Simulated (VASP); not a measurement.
# Sn: the relaxed cell at several levels

Which functional gives the lattice of Sn as experiment finds it, and is a dearer one worth its cost? The levels: LDA, PBEsol, PBE, r2SCAN, PBE + D3(BJ), r2SCAN + rVV10, AM05 and revPBE + D3(BJ). LASPH is on for some levels and off for others; the table marks which. The start is a cell from a database of measured crystal structures.

Method: LDA; plane waves and PAW (Sn_d), in the first sound run; inputs show where later runs differ, in VASP 6.6.1.

Experimental background.

“Diffuse scattering in metallic tin polymorphs” (2013, arxiv:1310.3080) quotes from earlier work for Sn, beta-Sn, body-centred tetragonal (literature value for beta-tin): lattice constant c (along c, experimental column) 3.182 Å.

Most raw output is cut from this account.

The database entry behind the starting cell differs from later determinations by our own check (about 0.15 % long, nanocrystals), so it need not match the best structure at ambient conditions.

**1. Starting point**

Before any relaxation, the start is as follows. It takes space group I4_1/amd (No. 141, tetragonal). Conventional cell: a = 5.839 Å, b = 5.839 Å, c = 3.188 Å, α = 90.00°, β = 90.00°, γ = 90.00°. Nearest to Sn lie 6 Sn at 3.03 to 3.19 Å.

**2. Relaxation with LDA**

The start need not lie at this functional's minimum. ISIF = 3 frees volume, shape and positions, and EDIFFG sets the threshold on forces and stress at which the search stops. LDA, the lowest rung, knows the local density alone.

INCAR

```
SYSTEM = Sn
PREC = Accurate
ENCUT = 520
EDIFF = 1E-06
NELM = 100
ISMEAR = -1
SIGMA = 0.05
LREAL = .FALSE.
ALGO = Normal
GGA = CA
NBANDS = 20
LORBIT = 11
LWAVE = .FALSE.
LCHARG = .FALSE.
KPAR = 2
IBRION = 2
NSW = 60
ISIF = 3
EDIFFG = -0.01
```

POSCAR

```
Sn
1.0
   -2.9196440750      2.9196440750      1.5938000000
    2.9196440750     -2.9196440750      1.5938000000
    2.9196440750      2.9196440750     -1.5938000000
Sn
2
Direct
    0.0000000000      0.0000000000      0.0000000000
    0.7500000000      0.2500000000      0.5000000000
```

KPOINTS

```
Automatic mesh
0
Gamma
8 8 8
0 0 0
```

PAW data sets: Sn_d (PBE family, release 64).

Started as:

```bash
$ mpirun -np 2 vasp_std
```

Run time: 62 s. Hardware: 2 MPI ranks of Intel Xeon 6975P-C (Granite Rapids), shared host; peak memory 0.4 GiB; 2 min of CPU time.

The k-mesh is coarse for a metal. The PAW data sets were made with PBE, though LDA sets exist; this is a small mismatch. The run keeps the 16 symmetry operations of its start, so it cannot find a distortion of lower symmetry.

The steps of the relaxation:

| step | energy less that of the first step (eV) | largest force (eV/Å) | pressure (GPa) | volume (Å³) |
| --- | --- | --- | --- | --- |
| 1 | 0.0000 | 0.0000 | -1.98 | 54.34 |
| 2 | -0.0137 | 0.0000 | 0.80 | 51.75 |
| 3 | -0.0148 | 0.0000 | 0.15 | 52.28 |
| 4 | -0.0159 | 0.0000 | 0.15 | 52.34 |
| 5 | -0.0161 | 0.0000 | 0.11 | 52.37 |
| 6 | -0.0161 | 0.0000 | 0.12 | 52.38 |
| 7 | -0.0161 | 0.0000 | 0.10 | 52.39 |
| 8 | -0.0161 | 0.0000 | 0.10 | 52.39 |
| 9 | -0.0161 | 0.0000 | -0.07 | 52.52 |
| 10 | -0.0161 | 0.0000 | 0.02 | 52.46 |

| conventional cell, symmetrised | before | after | change |
| --- | --- | --- | --- |
| a (Å) | 5.839 | 5.729 | -1.9 % |
| b (Å) | 5.839 | 5.729 | -1.9 % |
| c (Å) | 3.188 | 3.197 | +0.3 % |
| volume (Å³/atom) | 27.17 | 26.23 | -3.5 % |

Final coordinates:

```cif
data_structure
_symmetry_space_group_name_H-M 'P 1'
_symmetry_Int_Tables_number 1
_cell_length_a 4.3550
_cell_length_b 4.3550
_cell_length_c 4.3550
_cell_angle_alpha 97.740
_cell_angle_beta 97.740
_cell_angle_gamma 136.939
_cell_volume 52.46
loop_
_atom_site_label
_atom_site_type_symbol
_atom_site_fract_x
_atom_site_fract_y
_atom_site_fract_z
_atom_site_occupancy
Sn1 Sn 0.00000 0.00000 0.00000 1
Sn2 Sn 0.75000 0.25000 0.50000 1
```

This step gave:

- electrons: 28
- bands: 20
- irreducible k-points: 59
- symmetry operations: 16
- free energy (TOTEN): -9.055 eV
- energy at zero smearing: -9.051 eV
- Fermi energy: 8.024 eV
- pressure: 0.01923 GPa
- metallic: yes
- SCF cycles over all ionic steps: 62

It ends with forces that vanish by symmetry and a pressure of 0.02 GPa. The volume lies -3.5 % from that of the database's start, which holds the thermal and zero-point expansion of its experiment. LDA is known to overbind. The conventional cell has a = 5.729 and c = 3.197 Å.

**3. Relaxation with PBEsol**

This step: PBEsol; plane waves and PAW (Sn_d) (VASP 6.6.1).

PBEsol restores the gradient expansion of exchange and is tuned for the cells of solids.

INCAR: that of step 2 with these lines changed.

```diff
@@ -9,3 +9,3 @@
 ALGO = Normal
-GGA = CA
+GGA = PS
 NBANDS = 20
```

POSCAR is that of step 2.

KPOINTS is that of step 2.

Started as:

```bash
$ mpirun -np 2 vasp_std
```

Run time: 63 s. Hardware: 2 MPI ranks; peak memory 0.47 GiB.

The PAW data sets were made with PBE, which is usual practice but a small mismatch for other functionals.

The steps of the relaxation:

| step | energy less that of the first step (eV) | largest force (eV/Å) | pressure (GPa) | volume (Å³) |
| --- | --- | --- | --- | --- |
| 1 | 0.0000 | 0.0000 | -0.60 | 54.34 |
| 2 | -0.0038 | 0.0000 | 0.19 | 53.55 |
| 3 | -0.0038 | 0.0000 | 0.34 | 53.45 |
| 4 | -0.0046 | 0.0000 | 0.07 | 53.69 |
| 5 | -0.0046 | 0.0000 | 0.08 | 53.72 |
| 6 | -0.0046 | 0.0000 | 0.03 | 53.78 |
| 7 | -0.0046 | 0.0000 | 0.07 | 53.74 |
| 8 | -0.0046 | 0.0000 | 0.07 | 53.74 |
| 9 | -0.0047 | 0.0000 | -0.05 | 53.82 |

| conventional cell, symmetrised | before | after | change |
| --- | --- | --- | --- |
| a (Å) | 5.839 | 5.780 | -1.0 % |
| b (Å) | 5.839 | 5.780 | -1.0 % |
| c (Å) | 3.188 | 3.222 | +1.1 % |
| volume (Å³/atom) | 27.17 | 26.91 | -1.0 % |

Final coordinates:

```
Sn
1.0
    -2.88986    2.88986    1.61119
     2.88986   -2.88986    1.61119
     2.88986    2.88986   -1.61119
Sn
2
Direct
  0.00000 0.00000 0.00000
  0.75000 0.25000 0.50000
```

This step gave:

| Quantity | Value |
| --- | --- |
| free energy (TOTEN) | -8.513 eV |
| energy at zero smearing | -8.509 eV |
| Fermi energy | 7.868 eV |
| pressure | -0.05315 GPa |
| SCF cycles over all ionic steps | 52 |

It ends at 26.91 Å³/atom, -1.0 % from the start, with -0.05 GPa left. The conventional cell has a = 5.780 and c = 3.222 Å.

**4. Relaxation with PBE**

This step: PBE; plane waves and PAW (Sn_d) (VASP 6.6.1).

PBE, the usual starting point, adds the gradient of the density.

INCAR: that of step 3 with these lines changed.

```diff
@@ -9,3 +9,3 @@
 ALGO = Normal
-GGA = PS
+GGA = PE
 NBANDS = 20
```

POSCAR is that of step 3.

KPOINTS is that of step 3.

Started as:

```bash
$ mpirun -np 2 vasp_std
```

It took 57 s on 2 MPI ranks; peak memory 0.46 GiB.

Relaxation path:

| step | energy less that of the first step (eV) | largest force (eV/Å) | pressure (GPa) | volume (Å³) |
| --- | --- | --- | --- | --- |
| 1 | 0.0000 | 0.0000 | 2.32 | 54.34 |
| 2 | -0.0188 | 0.0000 | -0.54 | 57.49 |
| 3 | -0.0195 | 0.0000 | -0.06 | 56.95 |
| 4 | -0.0195 | 0.0000 | -0.15 | 57.00 |
| 5 | -0.0207 | 0.0000 | -0.15 | 56.95 |
| 6 | -0.0212 | 0.0000 | -0.08 | 56.89 |
| 7 | -0.0212 | 0.0000 | -0.03 | 56.88 |

| conventional cell, symmetrised | before | after | change |
| --- | --- | --- | --- |
| a (Å) | 5.839 | 5.879 | +0.7 % |
| b (Å) | 5.839 | 5.879 | +0.7 % |
| c (Å) | 3.188 | 3.291 | +3.3 % |
| volume (Å³/atom) | 27.17 | 28.44 | +4.7 % |

The relaxed structure:

```xyz
2
Lattice="-2.9396 2.9396 1.6456 2.9396 -2.9396 1.6456 2.9396 2.9396 -1.6456" Properties=species:S:1:pos:R:3 pbc="T T T"
Sn    0.0000    0.0000    0.0000
Sn    0.0000    2.9396    0.8228
```

It ends at 28.44 Å³/atom, +4.7 % from the start, with -0.03 GPa left. The conventional cell has a = 5.879 and c = 3.291 Å.

**5. Relaxation with r2SCAN**

This step: r2SCAN; plane waves and PAW (Sn_d) (VASP 6.6.1).

r2SCAN adds the kinetic-energy density, costs more than a GGA and is run with LASPH.

INCAR: that of step 4 with these lines changed.

```diff
@@ -9,3 +9,4 @@
 ALGO = Normal
-GGA = PE
+METAGGA = R2SCAN
+LASPH = .TRUE.
 NBANDS = 20
```

POSCAR is that of step 4.

KPOINTS is that of step 4.

Started as:

```bash
$ mpirun -np 2 vasp_std
```

The job ended after 4.5 min (2 MPI ranks; peak memory 0.49 GiB; 9 min of CPU time).

Relaxation path:

| step | energy less that of the first step (eV) | largest force (eV/Å) | pressure (GPa) | volume (Å³) |
| --- | --- | --- | --- | --- |
| 1 | 0.0000 | 0.0000 | 0.92 | 54.34 |
| 2 | -0.0073 | 0.0000 | -0.32 | 55.57 |
| 3 | -0.0073 | 0.0000 | -0.41 | 55.69 |
| 4 | -0.0093 | 0.0000 | -0.07 | 55.37 |
| 5 | -0.0094 | 0.0000 | 0.11 | 55.25 |
| 6 | -0.0094 | 0.0000 | 0.03 | 55.27 |
| 7 | -0.0094 | 0.0000 | 0.04 | 55.26 |
| 8 | -0.0095 | 0.0000 | -0.01 | 55.31 |

| conventional cell, symmetrised | before | after | change |
| --- | --- | --- | --- |
| a (Å) | 5.839 | 5.810 | -0.5 % |
| b (Å) | 5.839 | 5.810 | -0.5 % |
| c (Å) | 3.188 | 3.277 | +2.8 % |
| volume (Å³/atom) | 27.17 | 27.66 | +1.8 % |

Final coordinates:

```xyz
2
Lattice="-2.9051 2.9051 1.6386 2.9051 -2.9051 1.6386 2.9051 2.9051 -1.6386" Properties=species:S:1:pos:R:3 pbc="T T T"
Sn    0.0000    0.0000    0.0000
Sn    0.0000    2.9051    0.8193
```

It ends at 27.66 Å³/atom, +1.8 % from the start, with -0.01 GPa left. The conventional cell has a = 5.810 and c = 3.277 Å.

**6. Relaxation with PBE + D3(BJ)**

This step: PBE with D3(BJ); plane waves and PAW (Sn_d) (VASP 6.6.1).

A dispersion term adds the long-range attraction that semilocal functionals lack. D3 with Becke-Johnson damping keeps a finite attraction at short range.

INCAR: that of step 5 with these lines changed.

```diff
@@ -9,4 +9,4 @@
 ALGO = Normal
-METAGGA = R2SCAN
-LASPH = .TRUE.
+GGA = PE
+IVDW = 12
 NBANDS = 20
```

POSCAR is that of step 5.

KPOINTS is that of step 5.

Started as:

```bash
$ mpirun -np 2 vasp_std
```

It took 39 s on 2 MPI ranks; peak memory 0.47 GiB; 77 s of CPU time.

Dispersion corrections of this kind ignore metallic screening and tend to overbind metals.

It ends at 27.21 Å³/atom, +0.1 % from the start, with 0.03 GPa left. The conventional cell has a = 5.802 and c = 3.233 Å. Against plain PBE, the dispersion term moves a by -1.3 % and c by -1.8 %.

**7. Relaxation with r2SCAN + rVV10**

This step: r2SCAN with rVV10; plane waves and PAW (Sn_d) (VASP 6.6.1).

LUSE_VDW switches on a nonlocal correlation term for dispersion.

INCAR: that of step 6 with these lines changed.

```diff
@@ -9,4 +9,8 @@
 ALGO = Normal
-GGA = PE
-IVDW = 12
+METAGGA = R2SCAN
+LUSE_VDW = .TRUE.
+IVDW_NL = 2
+BPARAM = 11.95
+CPARAM = 0.0093
+LASPH = .TRUE.
 NBANDS = 20
```

POSCAR is that of step 6.

KPOINTS is that of step 6.

Started as:

```bash
$ mpirun -np 2 vasp_std
```

Run time: 4.6 min. Hardware: 2 MPI ranks; peak memory 0.82 GiB.

It ends at 27.26 Å³/atom, +0.3 % from the start, with 0.03 GPa left. The conventional cell has a = 5.787 and c = 3.255 Å. Against plain r2SCAN, the dispersion term moves a by -0.4 % and c by -0.7 %.

**8. Relaxation with AM05**

This step: AM05; plane waves and PAW (Sn_d) (VASP 6.6.1).

AM05 is built from the electron gas and the surface model, and does well on lattice constants.

INCAR: that of step 7 with these lines changed.

```diff
@@ -9,8 +9,3 @@
 ALGO = Normal
-METAGGA = R2SCAN
-LUSE_VDW = .TRUE.
-IVDW_NL = 2
-BPARAM = 11.95
-CPARAM = 0.0093
-LASPH = .TRUE.
+GGA = AM
 NBANDS = 20
```

POSCAR is that of step 7.

KPOINTS is that of step 7.

Started as:

```bash
$ mpirun -np 2 vasp_std
```

Elapsed: 54 s, on 2 MPI ranks; peak memory 0.46 GiB; 1.8 min of CPU time.

It ends at 26.85 Å³/atom, -1.2 % from the start, with 0.03 GPa left. The conventional cell has a = 5.775 and c = 3.220 Å.

**9. Relaxation with revPBE + D3(BJ)**

This step: revPBE with D3(BJ); plane waves and PAW (Sn_d) (VASP 6.6.1).

revPBE by itself binds more weakly than PBE and expands cells; dispersion terms fitted to it are the larger for that.

INCAR: that of step 8 with these lines changed.

```diff
@@ -9,3 +9,4 @@
 ALGO = Normal
-GGA = AM
+GGA = RE
+IVDW = 12
 NBANDS = 20
```

POSCAR is that of step 8.

KPOINTS is that of step 8.

Started as:

```bash
$ mpirun -np 2 vasp_std
```

Wall time 55 s (2 MPI ranks); peak memory 0.47 GiB; 1.8 min of CPU time.

It ends at 26.80 Å³/atom, -1.4 % from the start, with 0.04 GPa left. The conventional cell has a = 5.777 and c = 3.212 Å.

**10. The cells as a table**

This step: relaxed cells at several levels; plane waves and PAW (VASP 6.6.1).

No new run; the numbers come from the runs before.

Lengths are those of the conventional cell; cost is the wall time of each run, as given at its step, times its ranks, without the set-up around it; LASPH differs between rows, which moves results and costs too. Results by level, by row:

| level | volume (Å³/atom) | change from the start (%) | a (Å) | c (Å) | cost (core minutes) | LASPH |
| --- | --- | --- | --- | --- | --- | --- |
| LDA | 26.23 | -3.5 | 5.729 | 3.197 | 2.07 | off |
| PBEsol | 26.91 | -1 | 5.78 | 3.222 | 2.1 | off |
| PBE | 28.44 | 4.7 | 5.879 | 3.291 | 1.9 | off |
| r2SCAN | 27.66 | 1.8 | 5.81 | 3.277 | 9.07 | on |
| PBE + D3(BJ) | 27.21 | 0.1 | 5.802 | 3.233 | 1.3 | off |
| r2SCAN + rVV10 | 27.26 | 0.3 | 5.787 | 3.255 | 9.13 | on |
| AM05 | 26.85 | -1.2 | 5.775 | 3.22 | 1.8 | off |
| revPBE + D3(BJ) | 26.8 | -1.4 | 5.777 | 3.212 | 1.83 | off |

**11. Outcome**

```
volume, LDA             : 26.23 Å³/atom
volume, PBEsol          : 26.91 Å³/atom
volume, PBE             : 28.44 Å³/atom
volume, r2SCAN          : 27.66 Å³/atom
volume, PBE + D3(BJ)    : 27.21 Å³/atom
volume, r2SCAN + rVV10  : 27.26 Å³/atom
volume, AM05            : 26.85 Å³/atom
volume, revPBE + D3(BJ) : 26.80 Å³/atom
```

In words: For Sn the levels give volumes between 26.23 Å³/atom (LDA) and 28.44 Å³/atom (PBE), a spread of 8.4 %, while the cost of the finished runs spans a factor of 7.0. Only c has a measured value here, so the levels are not ranked on the whole cell. The costs hold the number of ionic steps as well as the price of the functional. The closing table has room for seven levels; revPBE + D3(BJ) stands in the table of levels alone. Adding D3(BJ) to PBE changes the volume by -4.3 % (a by -1.3 % and c by -1.8 %). Adding rVV10 to r2SCAN changes the volume by -1.4 % (a by -0.4 % and c by -0.7 %). Pairwise corrections of the D and TS kind ignore the screening in a metal, so they may overbind here. Within 0.02 Å all end in space group I4_1/amd; the runs can't lower the symmetry of the start. The k-sampling is coarse for a metal, so the Fermi level, pressures and the shape of the cell carry errors. LASPH is on for some levels and off for others, so differences between them are not the functional's alone. Each is a single relaxation on the plane waves of the start cell, so larger changes of volume carry a basis-set error that was not tested here.

Comparison with the measured values:

| quantity | measured | LDA | PBEsol | PBE | r2SCAN | PBE + D3(BJ) | r2SCAN + rVV10 | AM05 |
| --- | --- | --- | --- | --- | --- | --- | --- | --- |
| lattice constant c (Å) | 3.182 | 3.197 (+0.5 %) | 3.222 (+1.3 %) | 3.291 (+3.4 %) | 3.277 (+3.0 %) | 3.233 (+1.6 %) | 3.255 (+2.3 %) | 3.220 (+1.2 %) |

Measured values from arxiv:1310.3080 (2013).

**Verdict.** For the lattice constant c, of the levels listed nearest comes LDA (+0.5 %, good agreement) and farthest PBE (+3.4 %, a clear miss). The grades are ours: good and fair within 0.8 and 2 % for the lattice constant c. For lattice constants the calculation has a static lattice, without zero-point motion or thermal expansion. As a rule both would widen the computed cell, so the excess over experiment is if anything larger than shown.

[Lines on the potential files, build, host, timing and source positions are cut from VASP's logs without a mark.]

[Logs are printed without paths, hosts, clocks, repeated set-up lines and the standing remarks that a program may print on its own settings, such as how far it seeks lower states.]

[Hosts, paths, dates, database ids (printed as entryN), source tags and the programs' standing remarks are cut or masked in the printed files.]

[A measured line is paired with the nearest computed mode of its activity, which favours agreement.]

[In band tables of VASP the shares of atoms and orbitals are scaled to a sum of 1 inside the atoms' spheres.]
